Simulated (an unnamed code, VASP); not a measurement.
# Cross-check of BaSrZr2O6 between VASP and the unnamed code, part 2 of 2

Wanted: the spread between two codes on one cell, functional and k mesh. The cell is taken from a series of runs on this material, whose earlier steps may have relaxed, scaled, displaced or heated it; both programs get it as it stands.

VASP 6.6.1 and the unnamed code.

So far: The structure; the unnamed code: single point, HSE06.

## Step 3: VASP: single point, HSE06

Level of this step: HSE06; plane waves and PAW (Ba_sv, Sr_sv, Zr_sv, O) (VASP).

The same cell, functional and mesh now go to VASP, with its own data sets.

Lines of VASP's logs that name or quote its potential files are left out.

The run reads the wave functions of an earlier VASP run, which isn't shown here.

File INCAR:

```
SYSTEM = BaSrZr2O6
PREC = Accurate
ENCUT = 520
EDIFF = 1E-06
NELM = 100
ISMEAR = 0
SIGMA = 0.01
LREAL = .FALSE.
ALGO = Normal
LHFCALC = .TRUE.
AEXX = 0.25
GGA = PE
HFSCREEN = 0.208
LASPH = .TRUE.
NBANDS = 50
PRECFOCK = Fast
LORBIT = 11
LWAVE = .FALSE.
LCHARG = .FALSE.
KPAR = 2
NCORE = 4
ISIF = 2
```

File POSCAR:

```
BaSrZr2O6
1.0
    4.2800179670     -4.2969901170      0.0000000000
    4.2800179670      4.2969901170      0.0000000000
    0.0000000000      0.0000000000      4.2279077500
Ba Sr Zr O
1 1 2 6
Direct
    0.0000000000      0.0000000000      0.5000000000
    0.5000000000      0.5000000000      0.5000000000
    0.5000000000      0.0000000000      0.0000000000
    0.0000000000      0.5000000000      0.0000000000
    0.5000000000      0.0000000000      0.5000000000
    0.0000000000      0.5000000000      0.5000000000
    0.2759611197      0.2759611197      0.0000000000
    0.7240388803      0.7240388803      0.0000000000
    0.2291738470      0.7708261530      0.0000000000
    0.7708261530      0.2291738470      0.0000000000
```

File KPOINTS:

```
Automatic mesh
0
Gamma
2 2 4
0 0 0
```

PAW data sets: Ba_sv, Sr_sv, Zr_sv and O (PBE family, release 64).

Started as:

```
> mpirun -np 8 vasp_std
```

Numbers of over 12 decimals in the logs are rounded to 6 here.

The log of the run:

```text
[banner, memory and clock lines left out]
running    8 mpi-ranks, on    1 nodes
 distrk:  each k-point on    4 cores,    2 groups
 distr:  one band on    4 cores,    1 groups

 POSCAR found type information on POSCAR BaSrZrO
 POSCAR found :  4 types and      10 ions
 LDA part: xc-table for (Slater+PW92), standard interpolation
 found WAVECAR, reading the header
 POSCAR, INCAR and KPOINTS ok, starting setup
 FFT: planning ... GRIDC
 FFT: planning ... GRID_SOFT
 FFT: planning ... GRID
 reading WAVECAR
 the WAVECAR file was read successfully
 initial charge from wavefunction
 entering main loop
       N       E                     dE             d eps       ncg     rms          rms(c)
DAV:   1    -0.989203006371E+02   -0.98920E+02   -0.22788E+00  1000   0.909E+00    0.399E+00
DAV:   2    -0.988899147917E+02    0.30386E-01   -0.18391E-01  1086   0.248E+00    0.259E+00
DAV:   3    -0.988732728344E+02    0.16642E-01   -0.62024E-02   984   0.124E+00    0.131E+00
DAV:   4    -0.988721112046E+02    0.11616E-02   -0.95936E-03  1284   0.428E-01    0.684E-01
DAV:   5    -0.988710607731E+02    0.10504E-02   -0.26549E-03  1116   0.241E-01    0.355E-01
DAV:   6    -0.988709067853E+02    0.15399E-03   -0.34665E-04  1156   0.972E-02    0.199E-01
DAV:   7    -0.988708274768E+02    0.79308E-04   -0.65405E-05  1200   0.446E-02    0.112E-01
DAV:   8    -0.988708108811E+02    0.16596E-04   -0.32272E-05  1130   0.280E-02    0.632E-02
DAV:   9    -0.988708068111E+02    0.40700E-05   -0.75284E-06  1146   0.163E-02    0.362E-02
DAV:  10    -0.988708061597E+02    0.65140E-06   -0.20570E-06   666   0.956E-03
   1 F= -.98870806E+02 E0= -.98870806E+02  d E =-.205336E-55
```

Parts of OUTCAR (step 3):

```text
ion  position               nearest neighbor table
   1  0.000  0.000  0.500-   9 2.89  10 2.89   9 2.89  10 2.89   5 3.03   6 3.03   6 3.03   5 3.03
                             7 3.17   8 3.17   7 3.17   8 3.17   3 3.70   4 3.70   4 3.70   3 3.70
   2  0.500  0.500  0.500-   7 2.85   8 2.85   7 2.85   8 2.85   5 3.03   6 3.03   5 3.03   6 3.03
                             9 3.14  10 3.14   9 3.14  10 3.14   3 3.70   4 3.70   3 3.70   3 3.70
   3  0.500  0.000  0.000-   5 2.11   5 2.11  10 2.15   9 2.15   8 2.16   7 2.16   1 3.70   1 3.70
                             2 3.70   2 3.70   2 3.70   2 3.70   1 3.70   1 3.70
   4  0.000  0.500  0.000-   6 2.11   6 2.11  10 2.15   9 2.15   8 2.16   7 2.16   1 3.70   1 3.70
                             2 3.70   2 3.70   1 3.70   1 3.70   2 3.70   2 3.70
   5  0.500  0.000  0.500-   3 2.11   3 2.11   1 3.03   2 3.03   2 3.03   1 3.03
   6  0.000  0.500  0.500-   4 2.11   4 2.11   1 3.03   2 3.03   1 3.03   2 3.03
   7  0.276  0.276  0.000-   3 2.16   4 2.16   2 2.85   2 2.85   1 3.17   1 3.17
   8  0.724  0.724  0.000-   3 2.16   4 2.16   2 2.85   2 2.85   1 3.17   1 3.17
   9  0.229  0.771  0.000-   3 2.15   4 2.15   1 2.89   1 2.89   2 3.14   2 3.14
  10  0.771  0.229  0.000-   3 2.15   4 2.15   1 2.89   1 2.89   2 3.14   2 3.14

  LATTYP: Found a base centered orthorhombic cell.
 ALAT       =     8.5600359340
 B/A-ratio  =     1.0039654390
 C/A-ratio  =     0.4939123834

 Subroutine GETGRP returns: Found  8 space group operations
 (whereof  8 operations were pure point group operations)

The static configuration has the point symmetry D_2h.

 Found      9 irreducible k-points:

   k-points           NKPTS =      9   k-points in BZ     NKDIM =     16   number of bands    NBANDS=     50

   dimension x,y,z NGX =    48 NGY =   48 NGZ =   32
   dimension x,y,z NGXF=    96 NGYF=   96 NGZF=   64

   ENCUT  =  520.0 eV  38.22 Ry    6.18 a.u.  11.28 11.28  7.86*2*pi/ulx,y,z

   NELECT =      80.0000    total number of electrons

 k-points in reciprocal lattice and weights: Automatic mesh
   0.00000000  0.00000000  0.00000000       0.062
   0.50000000  0.00000000  0.00000000       0.125
   0.50000000  0.50000000  0.00000000       0.062
   0.00000000  0.00000000  0.25000000       0.125
   0.50000000  0.00000000  0.25000000       0.250
   0.50000000  0.50000000  0.25000000       0.125
   0.00000000  0.00000000  0.50000000       0.062
   0.50000000  0.00000000  0.50000000       0.125
   0.50000000  0.50000000  0.50000000       0.062

  exchange ACFDT corr.  =         0.00000000  see jH, gK, PRB 81, 115126

 average (electrostatic) potential at core
       1 -30.8479       2 -32.0719       3 -74.5472       4 -74.5472       5 -63.6717
       6 -63.6717       7 -63.5870       8 -63.5870       9 -63.5760      10 -63.5760

 E-fermi :   2.3655

 k-point     1 :       0.0000    0.0000    0.0000
  band No.  band energies     occupation
    ...
     36       1.3563      2.00000
     37       1.8446      2.00000
     38       1.8563      2.00000
     39       1.8838      2.00000
     40       2.0398      2.00000
     41       6.7857      0.00000
     42       6.8253      0.00000
     43       6.8396      0.00000
     44       8.4019      0.00000
     45       8.5624      0.00000
    ...

 k-point     2 :       0.5000    0.0000    0.0000
  band No.  band energies     occupation
    ...
     36       1.1785      2.00000
     37       1.4515      2.00000
     38       1.4890      2.00000
     39       1.6580      2.00000
     40       1.7397      2.00000
     41       7.9245      0.00000
     42       7.9486      0.00000
     43       8.0484      0.00000
     44       8.0943      0.00000
     45       8.3683      0.00000
    ...

 k-point     3 :       0.5000    0.5000    0.0000
  band No.  band energies     occupation
    ...
     36       0.7524      2.00000
     37       1.5990      2.00000
     38       1.6080      2.00000
     39       1.6183      2.00000
     40       1.6314      2.00000
     41       7.1673      0.00000
     42       7.2485      0.00000
     43       8.9910      0.00000
     44       9.0493      0.00000
     45       9.0759      0.00000
    ...

  Total      -11.0249975    -10.4857626     -7.9830022      0.0000000      0.0000000      0.0000000
  in kB     -113.5856940   -108.0301945    -82.2453564      0.0000000      0.0000000      0.0000000
  external PRESSURE =    -101.2870816 kB  Pullay stress =       0.0000000 kB

  energy-cutoff  :      520.00
  volume of cell :      155.51
      direct lattice vectors                 reciprocal lattice vectors
     4.280017967 -4.296990117  0.000000000     0.116821940 -0.116360519  0.000000000
     4.280017967  4.296990117  0.000000000     0.116821940  0.116360519  0.000000000
     0.000000000  0.000000000  4.227907750     0.000000000  0.000000000  0.236523609

 POSITION                                       TOTAL-FORCE (eV/Angst)
 -----------------------------------------------------------------------------------
      0.00000      0.00000      2.11395        -0.000000      0.000000      0.000000
      4.28002      0.00000      2.11395        -0.000000      0.000000      0.000000
      2.14001     -2.14850      0.00000        -0.000000      0.000000      0.000000
      2.14001      2.14850      0.00000        -0.000000      0.000000      0.000000
      2.14001     -2.14850      2.11395        -0.000000      0.000000      0.000000
      2.14001      2.14850      2.11395        -0.000000      0.000000      0.000000
      2.36224      0.00000      0.00000        -0.046004      0.000000      0.000000
      6.19780      0.00000      0.00000         0.046004      0.000000      0.000000
      4.28002      2.32747      0.00000        -0.000000     -0.056314      0.000000
      4.28002     -2.32747      0.00000        -0.000000      0.056314      0.000000
 -----------------------------------------------------------------------------------
    total drift:                               -0.000000     -0.000001     -0.000000

  FREE ENERGIE OF THE ION-ELECTRON SYSTEM (eV)
  ---------------------------------------------------
  free  energy   TOTEN  =       -98.8708061597 eV

  energy  without entropy=      -98.8708061597  energy(sigma->0) =      -98.87080616

 total charge
# of ion       s       p       d       tot
------------------------------------------
    1        1.996   5.636   0.212   7.844
    2        1.989   5.813   0.114   7.916
    3        2.181   6.069   1.234   9.484
    4        2.181   6.069   1.234   9.484
    5        1.562   3.499   0.000   5.061
    6        1.562   3.499   0.000   5.061
    7        1.559   3.482   0.000   5.041
    8        1.559   3.482   0.000   5.041
    9        1.561   3.490   0.000   5.050
   10        1.561   3.490   0.000   5.050
--------------------------------------------------
tot         17.710  44.527   2.794  65.031

[... 3 further parts left out ...]
```

The k-mesh is coarse for exact exchange; levels may shift by about 0.1 eV on a finer one. Harder data sets than Ba_sv exist (the GW ones), and pressures, volumes and forces can shift noticeably with them.

## Step 4: Differences

Known differences besides the potentials themselves: exact exchange at q = 0 is treated differently, which shows on coarse meshes; VASP keeps PBE cores, the unnamed code makes them for the functional; fixed occupations in the unnamed code, narrow Gaussian smearing in VASP; the cutoff is 420 eV in the unnamed code and 520 eV in VASP; VASP takes a coarser grid for exact exchange (PRECFOCK = Fast). Total energies have different zeros and are not compared.

The two programs side by side:

```
              quantity  unnamed  VASP  difference
gap on the k mesh (eV)   4.558  4.530      +0.028
```

A gap on the mesh is an upper bound, since the band edges may lie between its points.

## Step 5: What came out

* difference in gap on the k mesh (single point, HSE06): 0.028 eV

**Reading.** The difference in gap on the k mesh is 0.028 eV (single point, HSE06), within the 0.08 eV picked in this series as the mark of a large difference. Such differences can come from data sets, numerical settings and the points named under the comparisons, not from the functional's error against experiment.

[Lines on the potential files, build, host, timing and source positions are cut from VASP's logs without a mark.]

[Logs are printed without paths, hosts, clocks, repeated set-up lines and the standing remarks that a program may print on its own settings, such as how far it seeks lower states.]

[Hosts, paths, dates, database ids (printed as entryN), source tags and the programs' standing remarks are cut or masked in the printed files.]

[VASP runs that did not converge can be left out without a line of their own.]
